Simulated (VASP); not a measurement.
# B17BrN17 (a cell with a defect) in VASP: a series of runs

B17BrN17 (a cell with a defect) is run at these levels: PBE; tasks: single point.

All numbers are computed with VASP 6.6.1; they aren't measurements. Logs are shortened: lines on timing, memory, paths and dates and some standing lists are left out, and cuts for length are marked.

### Step 1. The cell of the first run

The cell holds a defect, 35 atoms: a = 7.465 Å, b = 7.465 Å, c = 6.495 Å, α = 90.00°, β = 90.00°, γ = 120.00°.

### Step 2. Single point, PBE

INCAR reads:

```
SYSTEM = B17BrN17
  PREC = Accurate
  ENCUT = 520
  EDIFF = 1E-6
  ISMEAR = 0
  SIGMA = 0.01
  LREAL = Auto
  LASPH = .True.
  NELM = 60
  ALGO = Normal
  ISIF = 2
  LWAVE = .False.
  LCHARG = .False.
  GGA = PE
  NELECT = 142.0
  NBANDS = 94
```

KPOINTS reads:

```
Automatic mesh
0
Gamma
  1 1 1
  0.25 0.25 0.25
```

POSCAR reads:

```
B17BrN17
1.0
    7.4650312800      0.0000000000      0.0000000000
   -3.7325156400      6.4649067300      0.0000000000
    0.0000000000      0.0000000000      6.4954828800
B N Br
17 17 1
Direct
    0.1045510752      0.2179933243      0.2525143483
    0.2012365134      0.1067062493      0.7560544518
    0.1047006865      0.5510190905      0.2497288252
    0.2164735527      0.4422113132      0.7296939976
    0.1043484857      0.8839617110      0.2539264106
    0.2271347873      0.7816606621      0.7463650130
    0.4379601734      0.2181722895      0.2679151709
    0.5787784696      0.1077639921      0.7460981236
    0.4380758384      0.5514410321      0.2631521590
    0.4377470231      0.8839572971      0.2531825184
    0.5564371366      0.7680472176      0.7483304818
    0.7718047730      0.2180244330      0.2524762174
    0.8854671575      0.0998146330      0.7190751017
    0.7715709252      0.5514375875      0.2633710793
    0.8983950282      0.4446029565      0.7243952280
    0.7713367846      0.8842863868      0.2527901722
    0.8872453256      0.7688938732      0.7464864629
    0.1041225838      0.2184593226      0.7232255540
    0.2154562097      0.1070492708      0.2579152245
    0.1177391498      0.5611242012      0.7272547106
    0.2155627982      0.4403189303      0.2523060220
    0.1151944806      0.8909853563      0.7507780872
    0.2153903218      0.7736715291      0.2512384595
    0.5485684637      0.1072291205      0.2576295382
    0.4304954846      0.5463117186      0.7484267671
    0.5487688829      0.4406914214      0.2759336051
    0.4502859548      0.8903461810      0.7520532254
    0.5488265494      0.7738559515      0.2550153791
    0.7873488056      0.2195612744      0.7113187822
    0.8821223911      0.1070369385      0.2474540174
    0.7910413150      0.5498730766      0.7443240623
    0.8818848725      0.4402346304      0.2522028536
    0.7767656232      0.8792301688      0.7400614174
    0.8820538084      0.7736557464      0.2551581461
    0.4978053866      0.3202656193      0.8275329422
```

Potentials or basis: VASP PAW PBE potentials, release 64 (B, N, Br).

Command:

```console
> cat potpaw_PBE.64/B/POTCAR potpaw_PBE.64/N/POTCAR potpaw_PBE.64/Br/POTCAR > POTCAR
> mpirun -np 1 vasp_std > vasp.out
```

OUTCAR:

```text
SYSTEM = B17BrN17
   PREC = Accurate
   ENCUT = 520
   EDIFF = 1E-6
   ISMEAR = 0
   LREAL = Auto
   LASPH = .True.
   NELM = 60
   ISIF = 2
   GGA = PE
   NELECT = 142.0

 ion  position               nearest neighbor table
   1  0.105  0.218  0.253-  19 1.43  21 1.44  30 1.44
   2  0.201  0.107  0.756-  18 1.37  22 1.40  35 2.03
   3  0.105  0.551  0.250-  21 1.43  23 1.44  32 1.44
   4  0.216  0.442  0.730-  25 1.39  20 1.41  18 1.45
   5  0.104  0.884  0.254-  23 1.43  34 1.44  19 1.44
   6  0.227  0.782  0.746-  22 1.43  20 1.43  27 1.44
[... 26 lines left out ...]
  33  0.777  0.879  0.740-  11 1.43  17 1.43  13 1.43
  34  0.882  0.774  0.255-  16 1.43   5 1.44  14 1.44
  35  0.498  0.320  0.828-   8 2.03   2 2.03  25 2.05  31 2.07

  LATTYP: Found a hexagonal cell.
 ALAT       =     7.4650312800
 C/A-ratio  =     0.8701213212

  Lattice vectors:

 A1 = (   7.4650312800,   0.0000000000,   0.0000000000)
 A2 = (  -3.7325156400,   6.4649067300,   0.0000000000)
 A3 = (   0.0000000000,   0.0000000000,   6.4954828800)

Analysis of symmetry for initial positions (statically):
=====================================================================
 Subroutine PRICEL returns:
 Original cell was already a primitive cell.

 Routine SETGRP: Setting up the symmetry group for a
 hexagonal supercell.

 Subroutine GETGRP returns: Found  1 space group operations
 (whereof  1 operations were pure point group operations)
 out of a pool of 24 trial point group operations.

The static configuration has the point symmetry C_1 .

Analysis of symmetry for dynamics (positions and initial velocities):
=====================================================================
 Subroutine PRICEL returns:
 Original cell was already a primitive cell.

 Routine SETGRP: Setting up the symmetry group for a
 hexagonal supercell.

 Subroutine GETGRP returns: Found  1 space group operations
 (whereof  1 operations were pure point group operations)
 out of a pool of 24 trial point group operations.

The dynamic configuration has the point symmetry C_1 .

 Subroutine INISYM returns: Found  1 space group operations
 (whereof  1 operations are pure point group operations),
 and found     1 'primitive' translations

----------------------------------------------------------------------------------------

                                     Primitive cell

  volume of cell :     313.4768

  direct lattice vectors                    reciprocal lattice vectors
     7.465031280  0.000000000  0.000000000     0.133957912  0.077340636  0.000000000
    -3.732515640  6.464906730  0.000000000     0.000000000  0.154681273  0.000000000
     0.000000000  0.000000000  6.495482880     0.000000000  0.000000000  0.153953142

  length of vectors
     7.465031280  7.465031281  6.495482880     0.154681273  0.154681273  0.153953142

  position of ions in fractional coordinates (direct lattice)
     0.104551075  0.217993324  0.252514348
     0.201236513  0.106706249  0.756054452
     0.104700687  0.551019090  0.249728825
     0.216473553  0.442211313  0.729693998
     0.104348486  0.883961711  0.253926411
     0.227134787  0.781660662  0.746365013
[... 27 lines left out ...]
     0.882053808  0.773655746  0.255158146
     0.497805387  0.320265619  0.827532942

  ion indices of the primitive-cell ions
   primitive index   ion index
                 1           1
                 2           2
                 3           3
                 4           4
                 5           5
                 6           6
[... 27 lines left out ...]
                34          34
                35          35

----------------------------------------------------------------------------------------

 KPOINTS: Automatic mesh

Automatic generation of k-mesh.
 Grid dimensions read from file:
 generate k-points for:    1    1    1

 Generating k-lattice:

  Cartesian coordinates                     Fractional coordinates (reciprocal lattice)
     0.133957912  0.077340636  0.000000000     1.000000000  0.000000000  0.000000000
     0.000000000  0.154681273  0.000000000     0.000000000  1.000000000  0.000000000
     0.000000000  0.000000000  0.153953142     0.000000000  0.000000000  1.000000000

  Length of vectors
     0.154681273  0.154681273  0.153953142

  Shift w.r.t. Gamma in fractional coordinates (k-lattice)
     0.250000000  0.250000000  0.250000000

 Subroutine IBZKPT returns following result:
 ===========================================

 Found      6 irreducible k-points:

 Following reciprocal coordinates:
            Coordinates               Weight
  0.250000  0.250000  0.250000      2.000000
 -0.250000  0.500000  0.250000      2.000000
  0.500000  0.250000  0.250000      2.000000
 -0.250000 -0.250000  0.250000      2.000000
  0.250000  0.500000  0.250000      2.000000
  0.500000 -0.250000  0.250000      2.000000
   k-points           NKPTS =      6   k-points in BZ     NKDIM =      6   number of bands    NBANDS=     94
   number of dos      NEDOS =    301   number of ions     NIONS =     35
   total plane-waves  NPLWV = 150528
   dimension x,y,z NGX =    56 NGY =   56 NGZ =   48
   dimension x,y,z NGXF=   112 NGYF=  112 NGZF=   96
   ions per type =              17  17   1
   NGX,Y,Z   is equivalent  to a cutoff of  12.47, 12.47, 12.29 a.u.
   NGXF,Y,Z  is equivalent  to a cutoff of  24.94, 24.94, 24.57 a.u.
 SYSTEM =  B17BrN17
   PREC   = accura    normal or accurate (medium, high low for compatibility)
   ISTART =      0    job   : 0-new  1-cont  2-samecut
   ICHARG =      2    charge: 1-file 2-atom 10-const
   ISPIN  =      1    spin polarized calculation?
   LNONCOLLINEAR =      F non collinear calculations
   LSORBIT =      F    spin-orbit coupling
   LASPH  =      T    aspherical Exc in radial PAW
   ENCUT  =  520.0 eV  38.22 Ry    6.18 a.u.  13.88 13.88 12.08*2*pi/ulx,y,z
   NELM   =     60;   NELMIN=  2; NELMDL= -5     # of ELM steps
   EDIFF  = 0.1E-05   stopping-criterion for ELM
   LREAL  =      T    real-space projection
   EDIFFG = 0.1E-04   stopping-criterion for IOM
   NSW    =      0    number of steps for IOM
[... 5 lines left out ...]
   TEBEG  =    0.0;   TEEND  =   0.0 temperature during run
   PSTRESS=    0.0 pullay stress
   NELECT =     142.0000    total number of electrons
   NUPDOWN=      -1.0000    fix difference up-down
   EMIN   =  10.00;   EMAX   =-10.00  energy-range for DOS
   EFERMI =   0.00;   METHOD = LEGACY
   ISMEAR =     0;   SIGMA  =   0.01  broadening in eV -4-tet -1-fermi 0-gaus
   EFERMI_NEDOS =   21; number of points for ismear=-14 and -15
   IALGO  =     38    algorithm
   IMIX   =      4    mixing-type and parameters
     AMIX     =   0.40;   BMIX     =  1.00
     AMIX_MAG =   1.60;   BMIX_MAG =  1.00
  volume/ion in A,a.u.               =       8.96        60.44
  Fermi-wavevector in a.u.,A,eV,Ry     =   1.257291  2.375936 21.507829  1.580781
  Thomas-Fermi vector in A             =   2.390957
   LORBIT       =      0    0 simple, 1 ext, 2 COOP (PROOUT), +10 PAW based schemes
   GGA     = PE    functional components
   LHFCALC =     F    Hartree Fock is set to
   AEXX    =    0.0000 exact exchange contribution
   IVDW    =     0    specifies the selected vdW correction
   LEPSILON=     F    determine dielectric tensor
   LRPA    =     F    only Hartree local field effects (RPA)
 non-spin polarized calculation
 Gauss-broadening in eV      SIGMA  =   0.01
  energy-cutoff  :      520.00
  volume of cell :      313.48
 maximum number of plane-waves:      8452
   NGX = 27   NGY = 27   NGZ = 25

 number of electron     142.0000002 magnetization

 Free energy of the ion-electron system (eV)
  ---------------------------------------------------
  ext. energy  EPLUGINS =         0.00000000
  ---------------------------------------------------
  free energy    TOTEN  =      -296.26991490 eV

  energy without entropy =     -296.26991490  energy(sigma->0) =     -296.26991490

 E-fermi :   2.7926     XC(G=0): -10.2650

 val. band max:        2.7380332291   @ k =  -0.2500   0.5000   0.2500
 cond. band min:       3.8186175612   @ k =   0.2500   0.5000   0.2500
 fundamental gap:      1.0805843320
 Fermi energy:         2.7925664840

 k-point     1 :       0.2500    0.2500    0.2500
  band No.  band energies     occupation
      1     -15.7745      2.00000
      2     -14.8958      2.00000
      3     -14.6141      2.00000
      4     -14.1689      2.00000
      5     -13.6838      2.00000
      6     -13.6377      2.00000
[... 75 lines left out ...]
     82       9.4273      0.00000
     83       9.7603      0.00000

 k-point     2 :      -0.2500    0.5000    0.2500
  band No.  band energies     occupation
      1     -15.7756      2.00000
      2     -14.8826      2.00000
      3     -14.6305      2.00000
      4     -14.1699      2.00000
      5     -13.6811      2.00000
      6     -13.6407      2.00000
[... 75 lines left out ...]
     82       9.3867      0.00000
     83       9.7547      0.00000

 k-point     3 :       0.5000    0.2500    0.2500
  band No.  band energies     occupation
      1     -15.7359      2.00000
      2     -15.0513      2.00000
      3     -14.5061      2.00000
      4     -14.1698      2.00000
      5     -13.6891      2.00000
      6     -13.6334      2.00000
[... 75 lines left out ...]
     82       9.2509      0.00000
     83       9.4186      0.00000

 k-point     4 :      -0.2500   -0.2500    0.2500
  band No.  band energies     occupation
      1     -15.7743      2.00000
      2     -14.8962      2.00000
      3     -14.6148      2.00000
      4     -14.1702      2.00000
      5     -13.6756      2.00000
      6     -13.6347      2.00000
[... 75 lines left out ...]
     82       9.3581      0.00000
     83       9.6731      0.00000

 k-point     5 :       0.2500    0.5000    0.2500
  band No.  band energies     occupation
      1     -15.7754      2.00000
      2     -14.8829      2.00000
      3     -14.6318      2.00000
      4     -14.1704      2.00000
      5     -13.6719      2.00000
      6     -13.6388      2.00000
[... 75 lines left out ...]
     82       9.3316      0.00000
     83       9.7093      0.00000

 k-point     6 :       0.5000   -0.2500    0.2500
  band No.  band energies     occupation
      1     -15.7359      2.00000
      2     -15.0512      2.00000
      3     -14.5062      2.00000
      4     -14.1699      2.00000
      5     -13.6892      2.00000
      6     -13.6325      2.00000
[... 75 lines left out ...]
     82       9.2751      0.00000
     83       9.4269      0.00000
 [bands above 83 left out]

------------------------ aborting loop because EDIFF is reached ----------------------------------------

  FORCE on cell =-STRESS in cart. coord.  units (eV):
  Direction    XX          YY          ZZ          XY          YZ          ZX
  --------------------------------------------------------------------------------------
  -------------------------------------------------------------------------------------
  Total       36.7305025      6.4819862      0.2644642     -0.5080243      0.2525168     -0.2571566
  in kB      187.7293233     33.1293831      1.3516745     -2.5965083      1.2906114     -1.3143255
  external PRESSURE =      74.0701270 kB  Pullay stress =       0.0000000 kB

 VOLUME and BASIS-vectors are now :
 -----------------------------------------------------------------------------
  energy-cutoff  :      520.00
  volume of cell :      313.48
      direct lattice vectors                 reciprocal lattice vectors
     7.465031280  0.000000000  0.000000000     0.133957912  0.077340636  0.000000000
    -3.732515640  6.464906730  0.000000000     0.000000000  0.154681273  0.000000000
     0.000000000  0.000000000  6.495482880     0.000000000  0.000000000  0.153953142

 POSITION                                       TOTAL-FORCE (eV/Angst)
 -----------------------------------------------------------------------------------
     -0.03319      1.40931      1.64020        -0.193770      0.115130     -0.003682
      1.10395      0.68985      4.91094         0.068913      0.167966     -0.038724
     -1.27509      3.56229      1.62211        -0.193005      0.121997      0.000341
     -0.03458      2.85885      4.73971         0.341549     -0.037039      0.042906
     -2.52044      5.71473      1.64937        -0.167427      0.109100     -0.023048
     -1.22199      5.05336      4.84800         0.405228     -0.054447      0.022333
[... 27 lines left out ...]
      3.69688      5.00161      1.65738         0.183704     -0.090102      0.006698
      2.52074      2.07049      5.37523        -0.159829     -0.117248     -0.129749
 -----------------------------------------------------------------------------------
    total drift:                               -0.002875      0.004775     -0.007570

  FREE ENERGIE OF THE ION-ELECTRON SYSTEM (eV)
  ---------------------------------------------------
  free  energy   TOTEN  =      -296.2699149030 eV

  energy  without entropy=     -296.2699149030  energy(sigma->0) =     -296.26991490
```

It took 7.1 min on 1 thread of Intel Xeon Platinum 8259CL at 2.50GHz (Skylake/Cascade Lake), shared host; peak memory 0.43 GiB.

Results:

| Quantity | Value |
| --- | --- |
| Free energy | -296.2699 eV |
| Largest force | 0.409 eV/Å |

Forces on the atoms (eV/Å):
```
B   -0.194  0.115 -0.004
B    0.069  0.168 -0.039
B   -0.193  0.122  0.000
B    0.342 -0.037  0.043
B   -0.167  0.109 -0.023
B    0.405 -0.054  0.022
B   -0.156  0.088  0.003
B    0.012 -0.209  0.044
B   -0.187  0.127 -0.014
B   -0.175  0.137  0.017
B   -0.053 -0.256 -0.026
B   -0.201  0.091  0.002
B    0.253 -0.081  0.038
B   -0.188  0.074  0.001
B    0.274 -0.218 -0.063
B   -0.202  0.119 -0.008
B   -0.193  0.113 -0.006
N   -0.169  0.011 -0.042
N    0.198 -0.102 -0.005
N   -0.323  0.143  0.012
N    0.180 -0.128  0.011
N   -0.050 -0.004  0.103
N    0.175 -0.117 -0.012
N    0.182 -0.121  0.000
N   -0.127  0.280  0.033
N    0.214 -0.102  0.007
N   -0.208  0.133 -0.029
N    0.192 -0.125  0.005
N   -0.104  0.217  0.045
N    0.182 -0.116 -0.002
N    0.097 -0.152 -0.007
N    0.171 -0.089 -0.010
N   -0.078  0.072  0.027
N    0.184 -0.090  0.007
Br  -0.160 -0.117 -0.130
```

Caveat: the cell carries a net charge on a neutralising background, which shifts energy and pressure; the cell is charged against a uniform background, so pressure and absolute levels hang on convention.

### Step 3. Single point, PBE

INCAR reads:

```
  PREC = Accurate
  ENCUT = 520
  EDIFF = 1E-6
  ISMEAR = 0
  SIGMA = 0.01
  LREAL = Auto
  LASPH = T
  NELM = 100
  ALGO = Normal
  ISIF = 2
  LWAVE = F
  LCHARG = T
  GGA = PE
  LELF = T
  LVHAR = T
  NELECT = 142.0
  NBANDS = 94
```

KPOINTS is that of step 2.

Changes to POSCAR since step 2:

```diff
@@ -2,5 +2,5 @@
 1.0
-    7.4650312800      0.0000000000      0.0000000000
-   -3.7325156400      6.4649067300      0.0000000000
-    0.0000000000      0.0000000000      6.4954828800
+    7.4650312844      0.0000000000      0.0000000000
+   -3.7325156422      6.4649067324      0.0000000000
+    0.0000000000      0.0000000000      6.4954828762
 B N Br
```

Potentials or basis: VASP PAW PBE potentials, release 64 (B, N, Br).

Command:

```console
> cat potpaw_PBE.64/B/POTCAR potpaw_PBE.64/N/POTCAR potpaw_PBE.64/Br/POTCAR > POTCAR
> mpirun -np 1 vasp_std > vasp.out
```

Run time: 7.3 min. Hardware: 1 thread of Intel Xeon Platinum 8259CL at 2.50GHz (Skylake/Cascade Lake), shared host; peak memory 0.43 GiB.

The run converged. Its results:

* Free energy: -296.2699 eV
* Largest force: 0.409 eV/Å

Forces on the atoms (eV/Å):
```
B   -0.194  0.115 -0.004
B    0.069  0.168 -0.039
B   -0.193  0.122  0.000
B    0.342 -0.037  0.043
B   -0.167  0.109 -0.023
B    0.405 -0.054  0.022
B   -0.156  0.088  0.003
B    0.012 -0.209  0.044
B   -0.187  0.127 -0.014
B   -0.175  0.137  0.017
B   -0.053 -0.256 -0.026
B   -0.201  0.091  0.002
B    0.253 -0.081  0.038
B   -0.188  0.074  0.001
B    0.274 -0.218 -0.063
B   -0.202  0.119 -0.008
B   -0.193  0.113 -0.006
N   -0.169  0.011 -0.042
N    0.198 -0.102 -0.005
N   -0.323  0.143  0.012
N    0.180 -0.128  0.011
N   -0.050 -0.004  0.103
N    0.175 -0.117 -0.012
N    0.182 -0.121  0.000
N   -0.127  0.280  0.033
N    0.214 -0.102  0.007
N   -0.208  0.133 -0.029
N    0.192 -0.125  0.005
N   -0.104  0.217  0.045
N    0.182 -0.116 -0.002
N    0.097 -0.152 -0.007
N    0.171 -0.089 -0.010
N   -0.078  0.072  0.027
N    0.184 -0.090  0.007
Br  -0.160 -0.117 -0.130
```

Levels at points of the mesh, in eV from the Fermi level:
| k point | band 67 | band 68 | band 69 | band 70 | band 71 | band 72 | band 73 | band 74 | band 75 | band 76 |
| --- | --- | --- | --- | --- | --- | --- | --- | --- | --- | --- |
| (0.25, 0.25, 0.25) | -0.71 | -0.52 | -0.42 | -0.40 | -0.07 | 1.05 | 3.86 | 4.36 | 4.67 | 5.04 |

Caveat: the cell carries a net charge on a neutralising background, which shifts energy and pressure; the cell is charged against a uniform background, so pressure and absolute levels hang on convention.

(Part 1 of 2 ends here.)
